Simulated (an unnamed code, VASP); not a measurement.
# Cross-check of AlP between VASP and the unnamed code

Aim: how closely do two programs agree when they are given the same cell, functional and k mesh? The structure shown is the start of the unnamed-code relaxation below; VASP solves that cell, so the two are compared at the walk's first step.

Main program and level: unnamed code; plane waves, with VASP 6.6.1 beside it; LDA.

**1. Starting point**

Symmetry: Imm2, No. 44, orthorhombic system. The conventional cell has a = 3.804 Å, b = 3.842 Å, c = 5.434 Å, α = 90.00°, β = 90.00°, γ = 90.00°. Al has 4 P at 2.34 to 2.35 Å nearest. Nearest to P lie 4 Al at 2.34 to 2.35 Å. Farther neighbours are not listed.

**2. The unnamed code: relaxation, LDA**

The unnamed code runs on its PAW soft_1 files.

The two programs are compared at the cell with which this relaxation starts, whose forces are those of its first step.

input.yaml reads:

```yaml
crystal:
  lattice:
    - [-0.0135847451, 2.7033642698, 2.7169490149]
    - [2.7033642698, -0.0135847451, 2.7169490149]
    - [2.6897795248, 2.6897795248, 0.0]
  atoms:
    - { symbol: Al, position: [0.0, 0.0, 0.0] }
    - { symbol: P, position: [0.75, 0.75, 0.75] }
  conventional_axes: [[0, 0, 1], [1, -1, 0], [1, 1, -1]]
kpoints:
  mp_grid: { grid: [12, 12, 12] }
hamiltonian:
  xc: lda
  pseudopotentials: { kind: paw, paw: { folder: soft_1 }, xc_functional: pbe }
scf:
  occupations: { method: gaussian, width: 0.02 }
output:
  forces: true
  stress: true
  eigenvalues: true
relax:
  adjacent_minimum: "off"
  f_tol: 0.001
  max_steps: 60
  cell: { stress_tol: 0.01, fix: [a, angles] }
```

On the command line:

```
$ dft run input.yaml --threads 4 --pin off --max-ram 10240MiB --backend cpu --events-out ev --progress --plain --runs-dir out
```

Numbers of over 12 decimals in the logs are rounded to 6 here.

The log of the run:

```text
Engine: dft, aarch64-unknown-linux-gnu
Pseudopotentials: kind: paw
Pseudopotential: Al, paw, valence charge 3, recommended cutoff 420 eV (normal), soft_1/Al.paw
Pseudopotential: P, paw, valence charge 5, recommended cutoff 420 eV (normal), soft_1/P.paw
Functional definition: SPW92
  exchange = slater_x
  correlation = pw_c
Crystal: 2 atoms, lattice volume = 39.711 Å³
Basis set: ecut = 420 eV, 749 PW (Γ)
Bands: 8, of which v1, the nominal top of the filled ones, is band 4 counted from 1 (3 counted from 0)
Symmetry: 4 space group operations
Space group: Imm2 (ITA 44), of the structure as read, at distance tolerance 3.4e-5 Å
k-points: 280 of 1728 (time reversal used)
Non-local potential: Al, projectors of the file, l = 0: 2, l = 1: 2, l = 2: 1
Non-local potential: P, projectors of the file, l = 0: 2, l = 1: 2, l = 2: 1
PAW form: soft (Blöchl's): semilocal exchange-correlation on the pseudo side does not see the compensation charge
PAW frozen core: Al, regenerated for the run's functional, and the local potential with it (the file was generated under x = pbe(κ = 0.804, μ = 0.219515), c = pbe(β = 0.066725))
PAW frozen core: P, regenerated for the run's functional, and the local potential with it (the file was generated under x = pbe(κ = 0.804, μ = 0.219515), c = pbe(β = 0.066725))
PAW one-centre angular grid: Al, 110 points (default); XC on 64 Gauss nodes
PAW one-centre angular grid: P, 110 points (default); XC on 64 Gauss nodes
Initial density: superposition of atomic densities (chi_scale 0.1, normalization cell, long waves kept (reshape's long-wave potential 0.00 eV rms))
Initial wavefunctions: pseudopotential atomic-orbital guess
Functional: x = slater, c = lda
SCF iter   1: F=—  HF=-1240.430690 eV  |F-HF|=—  |Δ(HF+E_count)|=         —  Δρ=4.58e-2  dr2=1.08e0  ethr=3.10e-3  ⟨swp⟩=6.4  Hψ=22286  notcnv=0
preconditioner: auto → none  [insulator: Δε(μ)=2.096 eV  Ē_g=10.293 eV  σ=0.020 eV  W_gap=1.00  n_scr=8 (ndim 8)  ℏωp=16.7 eV  f_vac=0.000  D(μ)=0.00/eV (n_scr^D=0)  ε∞_Penn≈3.6]
SCF iter   2: F=—  HF=-1240.071484 eV  |F-HF|=—  |Δ(HF+E_count)|=   3.59e-1  Δρ=1.81e-2  dr2=9.10e-2  ethr=3.10e-3  ⟨swp⟩=3.4  Hψ=7312  notcnv=0
SCF iter   3: F=—  HF=-1240.042255 eV  |F-HF|=—  |Δ(HF+E_count)|=   2.92e-2  Δρ=5.93e-3  dr2=1.08e-2  ethr=1.14e-3  ⟨swp⟩=2.0  Hψ=3313  notcnv=0
SCF iter   4: F=—  HF=-1240.038847 eV  |F-HF|=—  |Δ(HF+E_count)|=   3.41e-3  Δρ=5.29e-4  dr2=1.14e-4  ethr=1.36e-4  ⟨swp⟩=3.0  Hψ=3730  notcnv=0
SCF iter   5: F=—  HF=-1240.038816 eV  |F-HF|=—  |Δ(HF+E_count)|=   3.03e-5  Δρ=4.98e-5  dr2=1.24e-6  ethr=1.42e-6  ⟨swp⟩=2.6  Hψ=3458  notcnv=0
SCF iter   6: F=—  HF=-1240.038816 eV  |F-HF|=—  |Δ(HF+E_count)|=   5.85e-7  Δρ=1.63e-5  dr2=8.05e-8  ethr=1.25e-9  ⟨swp⟩=8.0  Hψ=15174  notcnv=0
SCF iter   7: F=-1240.038816 eV  HF=-1240.038816 eV  |F-HF|=3.49e-9  |Δ(HF+E_count)|=   2.19e-8  Δρ=4.72e-6  dr2=7.22e-9  ethr=1.01e-9  ⟨swp⟩=3.0  Hψ=8505  notcnv=0
SCF 1 converged in 7 iterations: F = -1240.038816 eV  dr2 = 7.22e-9
  greatest PAW one-centre occupation: 0.771 electrons in one spin orbital (limit 2), on the P atom at site 1 (counted from 0), in its partial waves of l = 0
relax step   1: F+E_penalty+E_count = -1240.03881567 eV  Δ(F+E_penalty+E_count) = +0.000e0 eV  max|allowed force component| = 9.081e-2 eV/Å  Δτ_max = 0.0000 Å  P = +0.928 GPa  Ω = 39.711 Å³  fix = [a, alpha, beta, gamma]  reactions: a +1.973 GPa  (7 SCF iters, dr2 threshold 1.00e-7 eV, accepted)
[...]
relax step   2: F+E_penalty+E_count = -1240.03953969 eV  Δ(F+E_penalty+E_count) = -7.240e-4 eV  max|allowed force component| = 3.666e-2 eV/Å  Δτ_max = 0.0027 Å  P = +0.539 GPa  Ω = 39.873 Å³  energy of the carried Pulay correction = -1.721e-5 eV  fix = [a, alpha, beta, gamma]  reactions: a +1.502 GPa  (4 SCF iters, dr2 threshold 2.00e-7 eV, accepted)
[...]
relax step   3: F+E_penalty+E_count = -1240.03962647 eV  Δ(F+E_penalty+E_count) = -8.677e-5 eV  max|allowed force component| = 7.077e-4 eV/Å  Δτ_max = 0.0016 Å  P = +0.427 GPa  Ω = 39.919 Å³  energy of the carried Pulay correction = -2.212e-5 eV  fix = [a, alpha, beta, gamma]  reactions: a +1.288 GPa  (4 SCF iters, dr2 threshold 8.40e-8 eV, accepted)
[...]
relax step   4: F+E_penalty+E_count = -1240.03964859 eV  Δ(F+E_penalty+E_count) = -2.213e-5 eV  max|allowed force component| = 7.097e-4 eV/Å  Δτ_max = 0.0000 Å  P = +0.428 GPa  Ω = 39.919 Å³  fix = [a, alpha, beta, gamma]  reactions: a +1.289 GPa  stress off target by 2.44e-3 GPa on what of the cell is left free  SCF on the basis re-selected at this cell (its energy is not comparable with the rows above)  (5 SCF iters)
basis re-selected at this cell: Δ(F+E_penalty+E_count) = -2.213e-5 eV, ΔP = +0.001 GPa vs the last step (what re-selecting the basis moved, of the pressure what is left beyond the Pulay correction that the steps carried, after the strain that the cell walked since its last selection, with what the two solves' SCF thresholds leave and, on support functions, any second-order correction that the steps lacked; it is no m [...]
SCF converged after 5 iterations
Free energy (F): -1240.039649 eV
Harris-Foulkes:  -1240.039649 eV  (|F-HF|=2.27e-13)
Internal energy: -1240.039649 eV  (E = F + TS)
E sigma→0 (E₀):  -1240.039649 eV
Fermi energy:    5.766380 eV
--- Per-component energies (eV) ---
  E_band       = 4.267644
  E_kinetic    = 92.724506
  E_local      = -78.546844  (includes V_loc(G=0)·N_el)
  E_nonlocal   = 44.680771
  E_hartree    = 24.525993
  E_xc         = -110.110684
  E_vxc        = -91.398498  (∫ρ·V_xc dr)
  E_paw        = -974.677371  (= ΣΔE_a)
  E_vpaw       = -12.244273  (= ΣTr[D̂ρ^β])
  E_aug_tail   = -0.000003  (compensation charges beyond the density's cutoff)
  E_ewald      = -238.809085
  E_core_change = 0.173068  (= ΣΔE_core)
  E_smearing   = -0.000000  (= −TS)
  E_closure    = -0.000000  (closes the sum)
  Σ components = -1240.039649   (vs F -1240.039649, Δ=0.00e0)
--- Forces (eV/Å), atoms counted from 1 ---
  atom   1  Al    -0.00000000    -0.00000000     0.00070951
  atom   2  P      0.00000000     0.00000000    -0.00070984
  max |Σ_I F_I| component: 3.34e-7 eV/Å
--- Stress (GPa, compression-positive) ---
        0.643039       0.645478       0.000000
        0.645478       0.643039       0.000000
        0.000000       0.000000      -0.000790
  P = ⅓ Tr σ = 0.4284 GPa (4.284 kbar)
--- Band table (eV; the first three rows and the last of 280) ---
  k-point 0: bands = ["-6.5780", "5.0067", "5.0100", "5.1012", "8.2980", "9.4720", "9.5560", "9.6035"]
  k-point 1: bands = ["-6.4981", "4.4211", "4.9400", "4.9639", "8.6170", "9.6162", "9.7040", "9.7646"]
  k-point 2: bands = ["-6.2641", "3.1570", "4.7693", "4.7746", "8.5718", "9.9296", "9.9940", "10.7193"]
  k-point 279: bands = ["-4.1750", "-0.4229", "2.8683", "2.9981", "6.4784", "7.4329", "16.0805", "16.1101"]
--- Relaxed structure (3 steps of the walk, 3 accepted, 1 SCFs on fresh bases) ---
  F+E_penalty+E_count = -1240.03964859 eV   max|allowed force component| = 7.097e-4 eV/Å   (the final SCF, on the basis selected at the relaxed cell)
  cell:  # Å, volume = 39.9194 Å³
    - [-0.013958, 2.703738, 2.730463]
    - [2.703738, -0.013958, 2.730463]
    - [2.689780, 2.689780, 4.9499958757514284e-11]
  atoms:
    - { symbol: Al, position: [0.000789567, 0.000789567, -0.000789567] }
    - { symbol: P, position: [0.749210, 0.749210, 0.750790] }
```

It took 9.8 s on 4 threads of Arm Neoverse V2, shared host; peak memory 0.45 GiB.

In the SCF lines HF is the Harris–Foulkes energy and dr2 the Hartree energy of the density residual, in eV; the loop may stop once dr2 is under the threshold and the program's other checks hold. Hψ counts applications of the Hamiltonian.

**3. VASP: single point, LDA, start cell, pair 1**

The same cell, functional (in two slightly different forms), mesh and smearing now go to VASP, with its own data sets.

Lines of VASP's logs that name or quote its potential files are left out.

INCAR reads:

```
SYSTEM = AlP
PREC = Accurate
ENCUT = 400
EDIFF = 1E-06
NELM = 120
ISMEAR = 0
SIGMA = 0.02
LREAL = .FALSE.
ALGO = Normal
GGA = CA
NBANDS = 10
LORBIT = 11
LWAVE = .FALSE.
LCHARG = .FALSE.
ISIF = 2
LASPH = .TRUE.
GGA_COMPAT = .FALSE.
EFERMI = MIDGAP
KPAR = 2
```

POSCAR reads:

```
AlP
1.0
   -0.0135850000      2.7033640000      2.7169490000
    2.7033640000     -0.0135850000      2.7169490000
    2.6897800000      2.6897800000      0.0000000000
Al P
1 1
Direct
    0.0000000000      0.0000000000      0.0000000000
    0.7500000920      0.7500000920      0.7499998150
```

KPOINTS reads:

```
Automatic mesh
0
Gamma
12 12 12
0 0 0
```

The projector-augmented-wave data sets are Al and P (LDA family, release 64).

On the command line:

```
$ mpirun -np 2 vasp_std
```

The log of the run:

```text
[banner, memory and clock lines left out]
running    2 mpi-ranks, on    1 nodes
 distrk:  each k-point on    1 cores,    2 groups
 distr:  one band on    1 cores,    1 groups

 POSCAR found type information on POSCAR AlP
 POSCAR found :  2 types and       2 ions
 LDA part: xc-table for (Slater(with rela. corr.)+CA(PZ))
 , standard interpolation
 POSCAR, INCAR and KPOINTS ok, starting setup
 FFT: planning ... GRIDC
 FFT: planning ... GRID_SOFT
 FFT: planning ... GRID
 WAVECAR not read
 entering main loop
       N       E                     dE             d eps       ncg     rms          rms(c)
DAV:   1     0.679977062194E+01    0.67998E+01   -0.27178E+03  5808   0.486E+02
DAV:   2    -0.112382622668E+02   -0.18038E+02   -0.17355E+02  7572   0.831E+01
DAV:   3    -0.118482915042E+02   -0.61003E+00   -0.60917E+00  6968   0.153E+01
DAV:   4    -0.118526522059E+02   -0.43607E-02   -0.43603E-02  6864   0.157E+00
DAV:   5    -0.118527007299E+02   -0.48524E-04   -0.48524E-04  7048   0.150E-01    0.474E+00
DAV:   6    -0.114828866850E+02    0.36981E+00   -0.72854E-01  6230   0.337E+00    0.297E+00
DAV:   7    -0.114156899761E+02    0.67197E-01   -0.23721E-01  6972   0.206E+00    0.147E+00
DAV:   8    -0.114106866590E+02    0.50033E-02   -0.17973E-02  6060   0.665E-01    0.184E-01
DAV:   9    -0.114105231416E+02    0.16352E-03   -0.11800E-03  6218   0.184E-01    0.555E-02
DAV:  10    -0.114105352051E+02   -0.12063E-04   -0.41523E-05  6496   0.361E-02    0.182E-02
DAV:  11    -0.114105374071E+02   -0.22021E-05   -0.50945E-06  6590   0.129E-02    0.142E-02
DAV:  12    -0.114105371304E+02    0.27667E-06   -0.14834E-06  3198   0.537E-03
   1 F= -.11410537E+02 E0= -.11410537E+02  d E =0.000000E+00
```

From OUTCAR (step 3):

```text
ion  position               nearest neighbor table
   1  0.000  0.000  0.000-   2 2.34   2 2.34   2 2.35   2 2.35
   2  0.750  0.750  0.750-   1 2.34   1 2.34   1 2.35   1 2.35

  LATTYP: Found a body centered orthorhombic cell.
 ALAT       =     3.8039233558
 B/A-ratio  =     1.0101008261
 C/A-ratio  =     1.4284982876

 Subroutine GETGRP returns: Found  4 space group operations
 (whereof  4 operations were pure point group operations)

The static configuration has the point symmetry C_2v.

 Found    280 irreducible k-points:

   k-points           NKPTS =    280   k-points in BZ     NKDIM =    280   number of bands    NBANDS=     10

   dimension x,y,z NGX =    28 NGY =   28 NGZ =   28
   dimension x,y,z NGXF=    56 NGYF=   56 NGZF=   56

   ENCUT  =  400.0 eV  29.40 Ry    5.42 a.u.   6.25  6.25  6.20*2*pi/ulx,y,z

   NELECT =       8.0000    total number of electrons

 k-points in reciprocal lattice and weights: Automatic mesh
   0.00000000  0.00000000  0.00000000       0.001
   0.08333333 -0.00000000  0.00000000       0.002
   0.16666667 -0.00000000  0.00000000       0.002
   0.25000000 -0.00000000  0.00000000       0.002
   0.33333333 -0.00000000  0.00000000       0.002
   0.41666667  0.00000000  0.00000000       0.002
   0.50000000 -0.00000000  0.00000000       0.001
   0.08333333  0.08333333  0.00000000       0.001
   0.16666667  0.08333333  0.00000000       0.002
[...]
0.25000000  0.25000000  0.50000000       0.001
  -0.25000000  0.25000000  0.50000000       0.001

 average (electrostatic) potential at core
       1 -73.0068       2 -83.5194

 E-fermi :   5.3845

 k-point     1 :       0.0000    0.0000    0.0000
  band No.  band energies     occupation
      1      -6.9701      2.00000
      2       4.6602      2.00000
      3       4.6643      2.00000
      4       4.7062      2.00000
      5       7.9977      0.00000
      6       9.1096      0.00000
      7       9.1950      0.00000
      8       9.2550      0.00000
      9      13.4715      0.00000
    ...

 k-point     2 :       0.0833   -0.0000    0.0000
  band No.  band energies     occupation
      1      -6.8911      2.00000
      2       4.0106      2.00000
      3       4.5902      2.00000
      4       4.6353      2.00000
      5       8.3590      0.00000
      6       9.2816      0.00000
      7       9.3110      0.00000
      8       9.3949      0.00000
      9      13.1852      0.00000
    ...

 k-point     3 :       0.1667   -0.0000    0.0000
  band No.  band energies     occupation
      1      -6.6595      2.00000
      2       2.7380      2.00000
      3       4.4156      2.00000
      4       4.4618      2.00000
      5       8.3033      0.00000
      6       9.5933      0.00000
      7       9.6929      0.00000
      8      10.3008      0.00000
      9      12.8090      0.00000
    ...

  Total        0.2718048      0.2718048      0.1918511      0.2341009     -0.0000000     -0.0000000
  in kB       10.9662449     10.9662449      7.7404326      9.4450425     -0.0000014     -0.0000014
  external PRESSURE =       9.8909741 kB  Pullay stress =       0.0000000 kB

  energy-cutoff  :      400.00
  volume of cell :       39.71
      direct lattice vectors                 reciprocal lattice vectors
    -0.013585000  2.703364000  2.716949000    -0.184029954  0.184029954  0.184029954
     2.703364000 -0.013585000  2.716949000     0.184029954 -0.184029954  0.184029954
     2.689780000  2.689780000  0.000000000     0.185888809  0.185888809 -0.184029886

 POSITION                                       TOTAL-FORCE (eV/Angst)
 -----------------------------------------------------------------------------------
      0.00000      0.00000      0.00000        -0.000000     -0.000000      0.091600
      4.03467      4.03467      4.07542         0.000000      0.000000     -0.091600
 -----------------------------------------------------------------------------------
    total drift:                                0.000060      0.000060      0.000011

  FREE ENERGIE OF THE ION-ELECTRON SYSTEM (eV)
  ---------------------------------------------------
  free  energy   TOTEN  =       -11.4105371304 eV

  energy  without entropy=      -11.4105371304  energy(sigma->0) =      -11.41053713

 total charge
# of ion       s       p       d       tot
------------------------------------------
    1        0.405   0.404   0.000   0.809
    2        1.015   1.609   0.000   2.624
--------------------------------------------------
tot          1.420   2.013   0.000   3.433

[... 3 further parts left out ...]
```

The run ends at a pressure of 0.99 GPa, with forces up to 0.092 eV/Å.

**4. Comparison**

Known differences besides the potentials themselves: the two LDA forms differ slightly; the cutoff is 420 eV in the unnamed code and 400 eV in VASP; VASP's log shows a relativistic correction to its local exchange, the unnamed code's none. Total energies have different zeros and are not compared.

Forces (eV/Å; atoms numbered as in POSCAR):

```
atom       unnamed x, y, z          VASP x, y, z
 Al1   0.000, 0.000, 0.091   0.000, 0.000, 0.092
  P2  0.000, 0.000, -0.091  0.000, 0.000, -0.092
```

The forces differ by 0.5 meV/Å r.m.s., which is 0.9 % of the r.m.s. force of 0.053 eV/Å (both taken over all components).

**5. The unnamed code: relaxation, LDA**

The two programs are compared at the cell with which this relaxation starts, whose forces are those of its first step. The cell compared in this pair holds 39.52 Å³, against 39.71 Å³ for the pair before.

The structure compared here is the start of the unnamed-code relaxation; VASP solves that cell, so the two are compared at the walk's first step.

input.yaml, the sections that differ from step 2:

```yaml
crystal:
  lattice:
    - [-0.0275431797, 2.6901532143, 2.7304629138]
    - [2.6901532143, -0.0275431797, 2.7304629138]
    - [2.6626100347, 2.6626100347, 0.0]
  atoms:
    - { symbol: Al, position: [0.000789567, 0.000789567, -0.000789567] }
    - { symbol: P, position: [0.749210433, 0.749210433, 0.750789567] }
  conventional_axes: [[0, 0, 1], [1, -1, 0], [1, 1, -1]]
# kpoints, hamiltonian, scf, output, relax: as in step 2
```

On the command line:

```
$ dft run input.yaml --threads 4 --pin off --max-ram 10240MiB --backend cpu --events-out ev --progress --plain --runs-dir out
```

The log of the run:

```text
[...]
Crystal: 2 atoms, lattice volume = 39.516 Å³
Basis set: ecut = 420 eV, 753 PW (Γ)
Bands: 8, of which v1, the nominal top of the filled ones, is band 4 counted from 1 (3 counted from 0)
Symmetry: 4 space group operations
[...]
k-points: 280 of 1728 (time reversal used)
[...]
--- Band table (eV; the first three rows and the last of 280) ---
[...]
--- Relaxed structure (3 steps of the walk, 3 accepted, 1 SCFs on fresh bases) ---
[...]
cell:  # Å, volume = 39.7203 Å³
    - [-0.027999, 2.690609, 2.743645]
    - [2.690609, -0.027999, 2.743645]
    - [2.6626100347, 2.6626100347, 4.875744498884645e-11]
  atoms:
    - { symbol: Al, position: [0.00159443, 0.00159443, -0.00159443] }
    - { symbol: P, position: [0.748406, 0.748406, 0.751594] }
[key lines of the parts left out:]
SCF converged after 5 iterations
Free energy (F): -1240.034722 eV
Fermi energy:    5.836625 eV
P = ⅓ Tr σ = 0.8750 GPa (8.750 kbar)
```

Run time: 9.8 s. Hardware: 4 threads of Arm Neoverse V2, shared host; peak memory 0.45 GiB.

**6. VASP: single point, LDA, start cell, pair 2**

The same cell, functional (in two slightly different forms), mesh and smearing now go to VASP, with its own data sets.

INCAR is that of step 3.

POSCAR reads:

```
AlP
1.0
   -0.0275430000      2.6901530000      2.7304630000
    2.6901530000     -0.0275430000      2.7304630000
    2.6626100000      2.6626100000      0.0000000000
Al P
1 1
Direct
    0.0007896097      0.0007896097      0.9992103903
    0.7492104819      0.7492104819      0.7507895181
```

KPOINTS is that of step 3.

On the command line:

```
$ mpirun -np 2 vasp_std
```

The log of the run:

```text
[... set-up lines as in an earlier step ...]
 entering main loop
       N       E                     dE             d eps       ncg     rms          rms(c)
DAV:   1     0.720988027043E+01    0.72099E+01   -0.27303E+03  5776   0.486E+02
DAV:   2    -0.112044412844E+02   -0.18414E+02   -0.17555E+02  7538   0.831E+01
DAV:   3    -0.118465634612E+02   -0.64212E+00   -0.64101E+00  7150   0.155E+01
DAV:   4    -0.118508536128E+02   -0.42902E-02   -0.42897E-02  6832   0.151E+00
[...]
DAV:  10    -0.114054675823E+02   -0.11393E-04   -0.42291E-05  6540   0.365E-02    0.184E-02
DAV:  11    -0.114054698301E+02   -0.22477E-05   -0.54777E-06  6600   0.134E-02    0.148E-02
DAV:  12    -0.114054695363E+02    0.29372E-06   -0.13247E-06  3152   0.515E-03
   1 F= -.11405470E+02 E0= -.11405470E+02  d E =0.000000E+00
```

(Part 1 of 2 ends here.)

[Lines on the potential files, build, host, timing and source positions are cut from VASP's logs without a mark.]

[Logs are printed without paths, hosts, clocks, repeated set-up lines and the standing remarks that a program may print on its own settings, such as how far it seeks lower states.]

[Hosts, paths, dates, database ids (printed as entryN), source tags and the programs' standing remarks are cut or masked in the printed files.]

[VASP runs that did not converge can be left out without a line of their own.]
